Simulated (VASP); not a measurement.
# LiSn in VASP: work function with PBE

Aim: the work function of LiSn with PBE.

Everything below comes from runs of VASP 6.6.1. Logs are shortened: lines on timing, memory, paths and dates and some standing lists are left out, and cuts for length are marked.

### 1 The cell of the first run

The cell holds a slab with vacuum, 12 atoms: a = 3.180 Å, b = 5.170 Å, c = 27.589 Å, α = 90.00°, β = 90.00°, γ = 90.00°.

### 2 Work function, PBE (the (0 0 1) slab of LiSn, cut from the database cell, not relaxed)

File INCAR:

```
  ALGO = Normal
  DIPOL = 0.5 0.5 0.500
  EDIFF = 1E-6
  ENCUT = 520
  GGA = PE
  IDIPOL = 3
  ISIF = 2
  ISMEAR = 0
  LASPH = T
  LCHARG = T
  LDIPOL = T
  LELF = T
  LREAL = F
  LVACPOTAV = T
  LVHAR = T
  LWAVE = F
  NELM = 100
  PREC = Accurate
  SIGMA = 0.05
```

File KPOINTS:

```
k-points
0
Gamma
  8 5 1
```

File POSCAR:

```
LiSn
1.0
    3.1800000000      0.0000000000      0.0000000000
    0.0000000000      5.1700000000      0.0000000000
    0.0000000000      0.0000000000     27.5890128000
Sn Li
6 6
Direct
    0.0000000000      0.9866034043      0.2718473493
    0.0000000000      0.6251566731      0.3641948508
    0.0000000000      0.2637099420      0.4565423523
    0.0000000000      0.6117600774      0.5434576477
    0.0000000000      0.2503133462      0.6358051492
    0.0000000000      0.8888666151      0.7281526507
    0.5000000000      0.4881040309      0.2729337905
    0.5000000000      0.1251566731      0.3641948508
    0.5000000000      0.7622093153      0.4554559111
    0.5000000000      0.1132607041      0.5445440889
    0.5000000000      0.7503133462      0.6358051492
    0.5000000000      0.3873659884      0.7270662095
```

Potentials or basis: VASP PAW PBE potentials, release 64 (Sn_d, Li_sv).

Launch:

```sh
cat potpaw_PBE.64/Sn_d/POTCAR potpaw_PBE.64/Li_sv/POTCAR > POTCAR
mpirun -np 1 vasp_std > vasp.out
```

OUTCAR:

```text
EDIFF = 1E-6
   ENCUT = 520
   GGA = PE
   ISIF = 2
   ISMEAR = 0
   LASPH = T
   LREAL = F
   NELM = 100
   PREC = Accurate

 ion  position               nearest neighbor table
   1  0.000  0.987  0.272-   7 3.03   7 3.03   7 3.04   7 3.04   8 3.09   8 3.09   2 3.16
   2  0.000  0.625  0.364-   8 3.03   8 3.03   8 3.03   8 3.03   7 3.06   7 3.06   9 3.06   9 3.06
                             3 3.16   1 3.16
   3  0.000  0.264  0.457-   4 3.00  10 3.00  10 3.00   9 3.03   9 3.03   9 3.04   9 3.04   8 3.09
                             8 3.09   2 3.16
   4  0.000  0.612  0.543-   3 3.00   9 3.00   9 3.00  10 3.03  10 3.03  10 3.04  10 3.04  11 3.09
                            11 3.09   5 3.16
   5  0.000  0.250  0.636-  11 3.03  11 3.03  11 3.03  11 3.03  10 3.06  10 3.06  12 3.06  12 3.06
                             6 3.16   4 3.16
   6  0.000  0.889  0.728-  12 3.03  12 3.03  12 3.04  12 3.04  11 3.09  11 3.09   5 3.16
   7  0.500  0.488  0.273-   1 3.03   1 3.03   1 3.04   1 3.04   2 3.06   2 3.06
   8  0.500  0.125  0.364-   2 3.03   2 3.03   2 3.03   2 3.03   1 3.09   1 3.09   3 3.09   3 3.09

   9  0.500  0.762  0.455-   4 3.00   4 3.00   3 3.03   3 3.03   3 3.04   3 3.04   2 3.06   2 3.06

  10  0.500  0.113  0.545-   3 3.00   3 3.00   4 3.03   4 3.03   4 3.04   4 3.04   5 3.06   5 3.06

  11  0.500  0.750  0.636-   5 3.03   5 3.03   5 3.03   5 3.03   4 3.09   4 3.09   6 3.09   6 3.09

  12  0.500  0.387  0.727-   6 3.03   6 3.03   6 3.04   6 3.04   5 3.06   5 3.06

  LATTYP: Found a simple orthorhombic cell.
 ALAT       =     3.1800000000
 B/A-ratio  =     1.6257861635
 C/A-ratio  =     8.6757901887

  Lattice vectors:

 A1 = (   3.1800000000,   0.0000000000,   0.0000000000)
 A2 = (   0.0000000000,   5.1700000000,   0.0000000000)
 A3 = (   0.0000000000,   0.0000000000,  27.5890128000)

Analysis of symmetry for initial positions (statically):
=====================================================================
 Subroutine PRICEL returns:
 Original cell was already a primitive cell.

 Routine SETGRP: Setting up the symmetry group for a
 simple orthorhombic supercell.

 Subroutine GETGRP returns: Found  4 space group operations
 (whereof  2 operations were pure point group operations)
 out of a pool of  8 trial point group operations.

The static configuration has the point symmetry C_1h.
 The point group associated with its full space group is C_2h.

Analysis of symmetry for dynamics (positions and initial velocities):
=====================================================================
 Subroutine PRICEL returns:
 Original cell was already a primitive cell.

 Routine SETGRP: Setting up the symmetry group for a
 simple orthorhombic supercell.

 Subroutine GETGRP returns: Found  4 space group operations
 (whereof  2 operations were pure point group operations)
 out of a pool of  8 trial point group operations.

The dynamic configuration has the point symmetry C_1h.
 The point group associated with its full space group is C_2h.

 Subroutine INISYM returns: Found  4 space group operations
 (whereof  2 operations are pure point group operations),
 and found     1 'primitive' translations

----------------------------------------------------------------------------------------

                                     Primitive cell

  volume of cell :     453.5799

  direct lattice vectors                    reciprocal lattice vectors
     3.180000000  0.000000000  0.000000000     0.314465409  0.000000000  0.000000000
     0.000000000  5.170000000  0.000000000     0.000000000  0.193423598  0.000000000
     0.000000000  0.000000000 27.589012800     0.000000000  0.000000000  0.036246313

  length of vectors
     3.180000000  5.170000000 27.589012800     0.314465409  0.193423598  0.036246313

  position of ions in fractional coordinates (direct lattice)
     0.000000000  0.986603404  0.271847349
     0.000000000  0.625156673  0.364194851
     0.000000000  0.263709942  0.456542352
     0.000000000  0.611760077  0.543457648
     0.000000000  0.250313346  0.635805149
     0.000000000  0.888866615  0.728152651
     0.500000000  0.488104031  0.272933790
     0.500000000  0.125156673  0.364194851
     0.500000000  0.762209315  0.455455911
     0.500000000  0.113260704  0.544544089
     0.500000000  0.750313346  0.635805149
     0.500000000  0.387365988  0.727066210

  ion indices of the primitive-cell ions
[... 39 lines left out ...]

 Following reciprocal coordinates:
            Coordinates               Weight
  0.000000  0.000000  0.000000      1.000000
  0.125000  0.000000  0.000000      2.000000
  0.250000  0.000000  0.000000      2.000000
  0.375000  0.000000  0.000000      2.000000
  0.500000  0.000000  0.000000      1.000000
  0.000000  0.200000  0.000000      2.000000
  0.125000  0.200000  0.000000      4.000000
  0.250000  0.200000  0.000000      4.000000
  0.375000  0.200000  0.000000      4.000000
  0.500000  0.200000  0.000000      2.000000
  0.000000  0.400000  0.000000      2.000000
  0.125000  0.400000  0.000000      4.000000
  0.250000  0.400000  0.000000      4.000000
  0.375000  0.400000  0.000000      4.000000
  0.500000  0.400000  0.000000      2.000000
   k-points           NKPTS =     15   k-points in BZ     NKDIM =     15   number of bands    NBANDS=     61
   number of dos      NEDOS =    301   number of ions     NIONS =     12
   total plane-waves  NPLWV = 201600
   dimension x,y,z NGX =    24 NGY =   40 NGZ =  210
   dimension x,y,z NGXF=    48 NGYF=   80 NGZF=  420
   ions per type =               6   6
   NGX,Y,Z   is equivalent  to a cutoff of  12.55, 12.86, 12.65 a.u.
   NGXF,Y,Z  is equivalent  to a cutoff of  25.09, 25.72, 25.31 a.u.
 SYSTEM =  unknown system
   PREC   = accura    normal or accurate (medium, high low for compatibility)
   ISTART =      0    job   : 0-new  1-cont  2-samecut
   ICHARG =      2    charge: 1-file 2-atom 10-const
   ISPIN  =      1    spin polarized calculation?
   LNONCOLLINEAR =      F non collinear calculations
   LSORBIT =      F    spin-orbit coupling
   LASPH  =      T    aspherical Exc in radial PAW
   ENCUT  =  520.0 eV  38.22 Ry    6.18 a.u.   5.91  9.61 51.30*2*pi/ulx,y,z
   NELM   =    100;   NELMIN=  2; NELMDL= -5     # of ELM steps
   EDIFF  = 0.1E-05   stopping-criterion for ELM
   LREAL  =      F    real-space projection
   EDIFFG = 0.1E-04   stopping-criterion for IOM
   NSW    =      0    number of steps for IOM
   IBRION =     -1    ionic relax: 0-MD 1-quasi-New 2-CG
   NFREE  =      0    steps in history (QN), initial steepest desc. (CG)
   ISIF   =      2    stress and relaxation
   ISYM   =      2    0-nonsym 1-usesym 2-fastsym
   POTIM  = 0.5000    time-step for ionic-motion
   TEBEG  =    0.0;   TEEND  =   0.0 temperature during run
   PSTRESS=    0.0 pullay stress
   NELECT =     102.0000    total number of electrons
   NUPDOWN=      -1.0000    fix difference up-down
   EMIN   =  10.00;   EMAX   =-10.00  energy-range for DOS
   EFERMI =   0.00;   METHOD = LEGACY
   ISMEAR =     0;   SIGMA  =   0.05  broadening in eV -4-tet -1-fermi 0-gaus
   EFERMI_NEDOS =   21; number of points for ismear=-14 and -15
   IALGO  =     38    algorithm
   IMIX   =      4    mixing-type and parameters
     AMIX     =   0.40;   BMIX     =  1.00
     AMIX_MAG =   1.60;   BMIX_MAG =  1.00
  volume/ion in A,a.u.               =      37.80       255.08
  Fermi-wavevector in a.u.,A,eV,Ry     =   0.995536  1.881290 13.484623  0.991092
  Thomas-Fermi vector in A             =   2.127563
   LORBIT       =      0    0 simple, 1 ext, 2 COOP (PROOUT), +10 PAW based schemes
   GGA     = PE    functional components
   LHFCALC =     F    Hartree Fock is set to
   AEXX    =    0.0000 exact exchange contribution
   IVDW    =     0    specifies the selected vdW correction
   LEPSILON=     F    determine dielectric tensor
   LRPA    =     F    only Hartree local field effects (RPA)
 non-spin polarized calculation
 Gauss-broadening in eV      SIGMA  =   0.05
  energy-cutoff  :      520.00
  volume of cell :      453.58
 maximum number of plane-waves:     12268
 NGX is ok and might be reduce to    24
   NGX = 11   NGY = 19   NGZ =103

 dipolmoment           0.000000      0.000000     -0.000000 electrons x Angstroem

 number of electron     101.9999953 magnetization

 dipolmoment           0.000000      0.000000      0.000000 electrons x Angstroem

 Free energy of the ion-electron system (eV)
  ---------------------------------------------------
  ext. energy  EPLUGINS =         0.00000000
  ---------------------------------------------------
  free energy    TOTEN  =       -37.51005487 eV

  energy without entropy =      -37.50367873  energy(sigma->0) =      -37.50686680

 E-fermi :   1.3800     XC(G=0):  -5.7729

 val. band max:        1.3659266427   @ k =   0.2500   0.2000   0.0000
 cond. band min:       1.4280054246   @ k =   0.3750   0.0000   0.0000
 fundamental gap:      0.0620787819
 Fermi energy:         1.3800342940

 k-point     1 :       0.0000    0.0000    0.0000
  band No.  band energies     occupation
      1     -45.2368      2.00000
      2     -45.2368      2.00000
      3     -45.1362      2.00000
      4     -45.1329      2.00000
      5     -45.1069      2.00000
      6     -45.1069      2.00000
[... 949 lines left out ...]
     60       4.3452      0.00000
     61       4.6252      0.00000

------------------------ aborting loop because EDIFF is reached ----------------------------------------

  FORCE on cell =-STRESS in cart. coord.  units (eV):
  Direction    XX          YY          ZZ          XY          YZ          ZX
  --------------------------------------------------------------------------------------
  -------------------------------------------------------------------------------------
  Total       -1.8048736     -1.2012724      0.8040934      0.0000000      0.0863511      0.0000000
  in kB       -6.3753431     -4.2432466      2.8402936      0.0000000      0.3050175      0.0000000
  external PRESSURE =      -2.5927654 kB  Pullay stress =       0.0000000 kB

 VOLUME and BASIS-vectors are now :
 -----------------------------------------------------------------------------
  energy-cutoff  :      520.00
  volume of cell :      453.58
      direct lattice vectors                 reciprocal lattice vectors
     3.180000000  0.000000000  0.000000000     0.314465409  0.000000000  0.000000000
     0.000000000  5.170000000  0.000000000     0.000000000  0.193423598  0.000000000
     0.000000000  0.000000000 27.589012800     0.000000000  0.000000000  0.036246313

 POSITION                                       TOTAL-FORCE (eV/Angst)
 -----------------------------------------------------------------------------------
      0.00000      5.10074      7.50000         0.000000     -0.011656     -0.041786
      0.00000      3.23206     10.04778         0.000000      0.163381     -0.049821
      0.00000      1.36338     12.59555         0.000000     -0.360726     -0.122032
      0.00000      3.16280     14.99346         0.000000      0.360726      0.122032
      0.00000      1.29412     17.54124         0.000000     -0.163381      0.049821
      0.00000      4.59544     20.08901         0.000000      0.011656      0.041786
      1.59000      2.52350      7.52997         0.000000     -0.068105      0.024387
      1.59000      0.64706     10.04778         0.000000      0.024499      0.023961
      1.59000      3.94062     12.56558         0.000000      0.147686     -0.098458
      1.59000      0.58556     15.02343         0.000000     -0.147686      0.098458
      1.59000      3.87912     17.54124         0.000000     -0.024499     -0.023961
      1.59000      2.00268     20.05904         0.000000      0.068105     -0.024387
 -----------------------------------------------------------------------------------
    total drift:                                0.000000     -0.000032      0.000024

  FREE ENERGIE OF THE ION-ELECTRON SYSTEM (eV)
  ---------------------------------------------------
  free  energy   TOTEN  =       -37.5100548656 eV

  energy  without entropy=      -37.5036787342  energy(sigma->0) =      -37.50686680

 vacuum level on the upper side and lower side of the slab         5.450         5.450
```

Run time: 13 min. Hardware: 1 thread of Intel Xeon Platinum 8488C (Sapphire Rapids), shared host; peak memory 0.6 GiB.

Results:

* Free energy: -37.5101 eV
* Largest force: 0.381 eV/Å
* Band gap on the k mesh: none (metal or under the smearing width)
* Work function of the upper face: 4.07 eV
* Work function of the lower face: 4.07 eV

Forces in eV/Å, atoms in the order of the input:
```
Sn   0.000 -0.012 -0.042
Sn   0.000  0.163 -0.050
Sn   0.000 -0.361 -0.122
Sn   0.000  0.361  0.122
Sn   0.000 -0.163  0.050
Sn   0.000  0.012  0.042
Li   0.000 -0.068  0.024
Li   0.000  0.024  0.024
Li   0.000  0.148 -0.098
Li   0.000 -0.148  0.098
Li   0.000 -0.024 -0.024
Li   0.000  0.068 -0.024
```

Caveat: the cutoff is under 1.25 times the usual one of these potentials, so pressure, stress and relaxed cells hold a basis-set (Pulay) error.
